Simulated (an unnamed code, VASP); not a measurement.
## Cross-check of MnS (rock-salt MnS, displaced supercell) between VASP and the unnamed code

Wanted: the spread between two codes on one cell, functional and k mesh. The cell is taken from a series of runs on this material, whose earlier steps may have relaxed, scaled, displaced or heated it; both programs get it as it stands.

Main program and level: unnamed code; plane waves, with VASP 6.6.1 beside it; single point at RPBE.

## (1) Set-up

The cell holds 64 atoms: 32 Mn and 32 S. Cell: a = 10.314 Å, b = 10.314 Å, c = 10.418 Å, α = 90.0°, β = 90.0°, γ = 90.0°. It derives from MnS (rock-salt), repeated 2×2×2. As first built, before any earlier steps moved the atoms (in the runner's words): rock-salt MnS (a = 5.209 A), 2 x 2 x 2 conventional cells, biaxial (x, y) strain -1 %; every coordinate displaced by a Gaussian of 0.03 A.

## (2) the unnamed code: single point, RPBE

The unnamed code runs on its default PAW (the set named soft_2) files.

With cell and atoms fixed, the geometry can't cause a difference; cores, projectors, grids and the points listed under the comparison can.

File input.yaml:

```yaml
crystal:
  lattice:
    - [10.31382, 0.0, 0.0]
    - [0.0, 10.31382, 0.0]
    - [0.0, 0.0, 10.418]
  atoms:
    - { symbol: Mn, position: [0.00077, 0.99461, 0.00536], spin: -4.5 }
    - { symbol: S, position: [0.24968, 0.00621, 0.00059] }
    - { symbol: Mn, position: [0.99927, 0.24787, 0.24722], spin: 4.5 }
    - { symbol: S, position: [0.24772, 0.24884, 0.25022] }
    - { symbol: Mn, position: [0.25029, 0.99694, 0.25237], spin: -4.5 }
    - { symbol: S, position: [0.99458, 0.99988, 0.25019] }
    - { symbol: Mn, position: [0.25071, 0.25079, 0.00446], spin: -4.5 }
    - { symbol: S, position: [0.99823, 0.24947, 0.00605] }
    - { symbol: Mn, position: [0.99318, 0.00049, 0.50127], spin: 4.5 }
    - { symbol: S, position: [0.25333, 0.00172, 0.49713] }
    - { symbol: Mn, position: [0.99609, 0.24791, 0.74984], spin: -4.5 }
    - { symbol: S, position: [0.24972, 0.25075, 0.74579] }
    - { symbol: Mn, position: [0.24719, 0.99953, 0.75307], spin: -4.5 }
    - { symbol: S, position: [0.99538, 0.99789, 0.75144] }
    - { symbol: Mn, position: [0.25261, 0.25102, 0.50081], spin: -4.5 }
    - { symbol: S, position: [0.00211, 0.24964, 0.50023] }
    - { symbol: Mn, position: [0.99571, 0.49566, 0.00338], spin: -4.5 }
    - { symbol: S, position: [0.24992, 0.50303, 0.99926] }
    - { symbol: Mn, position: [0.99928, 0.74967, 0.25085], spin: 4.5 }
    - { symbol: S, position: [0.24602, 0.75152, 0.25074] }
    - { symbol: Mn, position: [0.24893, 0.50337, 0.24847], spin: 4.5 }
    - { symbol: S, position: [0.99893, 0.50056, 0.25134] }
    - { symbol: Mn, position: [0.24895, 0.75179, 0.99837], spin: -4.5 }
    - { symbol: S, position: [0.00105, 0.75072, 0.00356] }
    - { symbol: Mn, position: [0.99792, 0.5019, 0.50351], spin: -4.5 }
    - { symbol: S, position: [0.25768, 0.4991, 0.5049] }
    - { symbol: Mn, position: [0.00369, 0.74831, 0.75047], spin: 4.5 }
    - { symbol: S, position: [0.24917, 0.74666, 0.74918] }
    - { symbol: Mn, position: [0.25128, 0.50205, 0.7488], spin: 4.5 }
    - { symbol: S, position: [0.00664, 0.50235, 0.74574] }
    - { symbol: Mn, position: [0.25108, 0.74892, 0.49706], spin: 4.5 }
    - { symbol: S, position: [0.00134, 0.74991, 0.50416] }
    - { symbol: Mn, position: [0.50006, 0.99783, 0.99939], spin: 4.5 }
    - { symbol: S, position: [0.74477, 0.00281, 0.0005] }
    - { symbol: Mn, position: [0.49728, 0.24742, 0.25336], spin: 4.5 }
    - { symbol: S, position: [0.74228, 0.24951, 0.25004] }
    - { symbol: Mn, position: [0.75111, 0.00567, 0.25326], spin: 4.5 }
    - { symbol: S, position: [0.50359, 0.99592, 0.2523] }
    - { symbol: Mn, position: [0.75254, 0.25218, 0.99919], spin: -4.5 }
    - { symbol: S, position: [0.49787, 0.24995, 0.99578] }
    - { symbol: Mn, position: [0.5013, 0.99702, 0.49943], spin: -4.5 }
    - { symbol: S, position: [0.75072, 0.99638, 0.5018] }
    - { symbol: Mn, position: [0.4983, 0.2521, 0.75705], spin: -4.5 }
    - { symbol: S, position: [0.75163, 0.25153, 0.75209] }
    - { symbol: Mn, position: [0.75615, 0.99834, 0.75191], spin: 4.5 }
    - { symbol: S, position: [0.49939, 0.99748, 0.75541] }
    - { symbol: Mn, position: [0.75246, 0.25216, 0.4954], spin: 4.5 }
    - { symbol: S, position: [0.50356, 0.25217, 0.4986] }
    - { symbol: Mn, position: [0.50525, 0.49803, 0.00147], spin: -4.5 }
    - { symbol: S, position: [0.75429, 0.49895, 0.99638] }
    - { symbol: Mn, position: [0.49814, 0.75199, 0.25403], spin: 4.5 }
    - { symbol: S, position: [0.74704, 0.74937, 0.25117] }
    - { symbol: Mn, position: [0.74901, 0.49442, 0.25397], spin: 4.5 }
    - { symbol: S, position: [0.50034, 0.49683, 0.25125] }
    - { symbol: Mn, position: [0.74218, 0.7546, 0.99968], spin: -4.5 }
    - { symbol: S, position: [0.49404, 0.74454, 0.0003] }
    - { symbol: Mn, position: [0.50359, 0.49459, 0.50023], spin: -4.5 }
    - { symbol: S, position: [0.7478, 0.50147, 0.49484] }
    - { symbol: Mn, position: [0.50095, 0.75278, 0.75274], spin: 4.5 }
    - { symbol: S, position: [0.74863, 0.75007, 0.75509] }
    - { symbol: Mn, position: [0.745, 0.50231, 0.74762], spin: -4.5 }
    - { symbol: S, position: [0.50175, 0.50019, 0.75293] }
    - { symbol: Mn, position: [0.74372, 0.74796, 0.50246], spin: -4.5 }
    - { symbol: S, position: [0.49967, 0.75087, 0.50304] }
magnetization:
  spin_polarized: true
kpoints:
  mp_grid: { grid: [1, 1, 1] }
hamiltonian:
  xc: rpbe
scf:
  occupations: { method: gaussian, width: 0.025 }
  lower_state_search: "off"
output:
  forces: true
  stress: true
  populations: intrinsic
  dos:
    method: { smearing: { sigma: 0.1 } }
    de: 0.1
    projected: { site_lists: { Mn: [Mn], S: [S] } }
  eigenvalues: true
```

Started as:

```console
> dft run input.yaml --threads 4 --pin off --max-ram 8192MiB --backend cpu --events-out ev --progress --plain --runs-dir out
```

Numbers of over 12 decimals in the logs are rounded to 6 here.

The program printed:

```text
Engine: dft, aarch64-unknown-linux-gnu
Pseudopotentials: kind: paw
Pseudopotential: Mn, paw, valence charge 15, recommended cutoff 420 eV (normal), Mn.paw
Pseudopotential: S, paw, valence charge 6, recommended cutoff 420 eV (normal), S.paw
Functional definition: RPBE
  parameter kappa = 0.804
  parameter beta = 0.066725
  exchange = rpbe_x(kappa = kappa, mu = beta*pi^2/3)
  correlation = pbe_c(beta = beta)
Crystal: 64 atoms, lattice volume = 1108.214 Å³
Basis set: ecut = 420 eV, 21727 PW (Γ), exchange–correlation on 144×144×144 points (8 copies of the dense FFT grid, shifted against one another)
Bands: 490, of which v1, the nominal top of the filled ones, is band 336 counted from 1 (335 counted from 0)
Symmetry: 1 space group operations
Space group: P1 (ITA 1), of the structure as read, at distance tolerance 1.0e-4 Å
Magnetic group: BNS 1.1 (UNI 1), of the structure as read, at distance tolerance 1.0e-4 Å
k-points: 1
Non-local potential: Mn, projectors of the file, l = 0: 3, l = 1: 2, l = 2: 3, l = 3: 1
Non-local potential: S, projectors of the file, l = 0: 2, l = 1: 2, l = 2: 2
PAW form: soft (Blöchl's): semilocal exchange-correlation on the pseudo side does not see the compensation charge
PAW frozen core: Mn, regenerated for the run's functional, and the local potential with it (the file was generated under x = pbe(κ = 0.804, μ = 0.219515), c = pbe(β = 0.066725))
PAW frozen core: S, regenerated for the run's functional, and the local potential with it (the file was generated under x = pbe(κ = 0.804, μ = 0.219515), c = pbe(β = 0.066725))
PAW one-centre angular grid: Mn, 590 points (default); XC on 64 Gauss nodes
PAW one-centre angular grid: S, 110 points (default); XC on 64 Gauss nodes
Initial density: superposition of atomic densities (chi_scale 0.1, normalization cell, long waves kept (reshape's long-wave potential 0.02 eV rms))
Starting moments: Σ|m| = 144 μB on 32 of 64 sites
Initial wavefunctions: pseudopotential atomic-orbital guess
Functional: x = rpbe, c = pbe(β = 0.066725)
SCF iter   1: F=—  HF=-153958.706253 eV  |F-HF|=—  |Δ(HF+E_count)|=         —  Δρ=6.85e-2 (↑6.85e-2 ↓6.78e-2)  dr2=1.93e2  dr2_m=2.41e0  M=-7.956 μB ∫|m|=129.070 μB  β_m=0.30  ethr=3.10e-3  ⟨swp⟩=5.0  Hψ=3182  notcnv=0  defer=81
preconditioner: auto → Resta (q_TF=auto, 2.510 Å⁻¹)  ε∞=8.7  [insulator: Δε(μ)=0.068 eV  Ē_g=8.223 eV  σ=0.025 eV  W_gap=0.95  n_scr=288 (ndim 8)  ℏωp=22.8 eV  f_vac=0.000  D(μ)=8.75/eV (n_scr^D=26)  ε∞_Penn≈8.7]
spin=Collinear: Resta preconditioning applied to the charge; magnetization (m = ρ↑ − ρ↓) channel mixes plain (no charge-response kernel on spin).
SCF iter   2: F=—  HF=-153928.747467 eV  |F-HF|=—  |Δ(HF+E_count)|=    3.00e1  Δρ=1.59e-2 (↑1.59e-2 ↓1.44e-2)  dr2=8.17e0  dr2_m=4.12e-1  M=-8.182 μB ∫|m|=139.505 μB  β_m=0.30  ethr=3.10e-3  ⟨swp⟩=3.0  Hψ=2097  notcnv=0  defer=289
Mixer restart at iter 2: flushing history
spin-set hold released at iteration 2 (the charge has settled, or the pull on large starting moments outlasts its swing): the magnetisation degrees of freedom join the quasi-Newton model from the next iteration; the mixer history was flushed
SCF iter   3: F=—  HF=-153928.026859 eV  |F-HF|=—  |Δ(HF+E_count)|=   7.21e-1  Δρ=1.04e-2 (↑1.04e-2 ↓1.01e-2)  dr2=3.32e0  dr2_m=2.26e-1  M=-8.182 μB ∫|m|=140.402 μB  β_m=0.46  ethr=1.22e-3  ⟨swp⟩=3.5  Hψ=1147  notcnv=0  defer=290
SCF iter   4: F=—  HF=-153928.076431 eV  |F-HF|=—  |Δ(HF+E_count)|=   4.96e-2  Δρ=1.02e-2 (↑1.02e-2 ↓9.27e-3)  dr2=4.35e0  dr2_m=2.04e-1  M=-9.924 μB ∫|m|=140.597 μB  β_m=0.52  ethr=4.95e-4  ⟨swp⟩=7.5  Hψ=1309  notcnv=0  defer=291
SCF iter   5: F=—  HF=-153928.423602 eV  |F-HF|=—  |Δ(HF+E_count)|=   3.47e-1  Δρ=8.82e-3 (↑7.57e-3 ↓8.82e-3)  dr2=3.77e0  dr2_m=9.95e-2  M=-9.551 μB ∫|m|=141.417 μB  β_m=0.43  ethr=4.95e-4  ⟨swp⟩=5.0  Hψ=1333  notcnv=0  defer=290
SCF iter   6: F=—  HF=-153928.249085 eV  |F-HF|=—  |Δ(HF+E_count)|=   1.75e-1  Δρ=3.73e-3 (↑3.73e-3 ↓2.96e-3)  dr2=4.30e-1  dr2_m=3.73e-2  M=-8.666 μB ∫|m|=141.404 μB  β_m=0.45  ethr=4.95e-4  ⟨swp⟩=6.5  Hψ=1534  notcnv=0  defer=287
SCF iter   7: F=—  HF=-153928.293561 eV  |F-HF|=—  |Δ(HF+E_count)|=   4.45e-2  Δρ=2.42e-3 (↑2.42e-3 ↓1.51e-3)  dr2=1.44e-1  dr2_m=1.21e-2  M=-9.049 μB ∫|m|=141.412 μB  β_m=0.50  ethr=6.40e-5  ⟨swp⟩=7.0  Hψ=1115  notcnv=0  defer=286
SCF iter   8: F=—  HF=-153928.317808 eV  |F-HF|=—  |Δ(HF+E_count)|=   2.42e-2  Δρ=1.79e-3 (↑1.79e-3 ↓1.40e-3)  dr2=9.36e-2  dr2_m=8.93e-3  M=-9.093 μB ∫|m|=141.573 μB  β_m=0.51  ethr=2.14e-5  ⟨swp⟩=5.0  Hψ=1515  notcnv=0  defer=286
SCF iter   9: F=—  HF=-153928.327078 eV  |F-HF|=—  |Δ(HF+E_count)|=   9.27e-3  Δρ=1.60e-3 (↑1.12e-3 ↓1.60e-3)  dr2=4.09e-2  dr2_m=1.15e-2  M=-9.514 μB ∫|m|=141.622 μB  β_m=0.54  ethr=1.39e-5  ⟨swp⟩=6.0  Hψ=1296  notcnv=0  defer=287
[...]
k-point 0 ↓: bands = [... 332 lower, 9.9541, 10.0962, 10.1486, 10.2080, 10.2470, 10.4986, 10.5538, 10.5635, ... 150 higher]
--- intrinsic populations: 64 sites ---
  site symbol       q [e]    m [muB]
     0     Mn     14.1091    -4.3323
     1      S      6.9104    -0.0766
     2     Mn     14.1069     4.2189
     3      S      6.9120    -0.0461
     4     Mn     14.0815    -4.3364
     5      S      6.8931     0.0221
     6     Mn     14.0581    -4.3199
     7      S      6.9022    -0.0571
     8     Mn     14.1115     4.2364
     9      S      6.9495    -0.0856
    10     Mn     14.0821    -4.3491
    11      S      6.9588    -0.1082
    12     Mn     14.0753    -4.3511
    13      S      6.9225     0.0260
    14     Mn     14.0476    -4.4073
    15      S      6.9312    -0.0176
    16     Mn     14.0469    -4.4462
    17      S      6.9323    -0.0103
    18     Mn     14.0492     4.3594
    19      S      6.9151     0.0578
    20     Mn     14.0773     4.4079
    21      S      6.9270     0.0134
    22     Mn     14.0932    -4.2368
    23      S      6.9307    -0.0118
[...]
56     Mn     13.9944    -4.4968
    57      S      6.9224    -0.0631
    58     Mn     14.0320     4.4137
    59      S      6.9444    -0.0061
    60     Mn     14.1223    -4.2393
    61      S      6.9339    -0.0657
    62     Mn     14.0532    -4.3811
    63      S      6.9434    -0.0172
  spilling = 0.000000 (of n_electrons = 672.000000)
```

Run time: 71 s. Hardware: 4 threads of Arm Neoverse V2, shared host; peak memory 2.9 GiB.

(Part 1 of 2 ends here.)

[Lines on the potential files, build, host, timing and source positions are cut from VASP's logs without a mark.]

[Logs are printed without paths, hosts, clocks, repeated set-up lines and the standing remarks that a program may print on its own settings, such as how far it seeks lower states.]

[Hosts, paths, dates, database ids (printed as entryN), source tags and the programs' standing remarks are cut or masked in the printed files.]
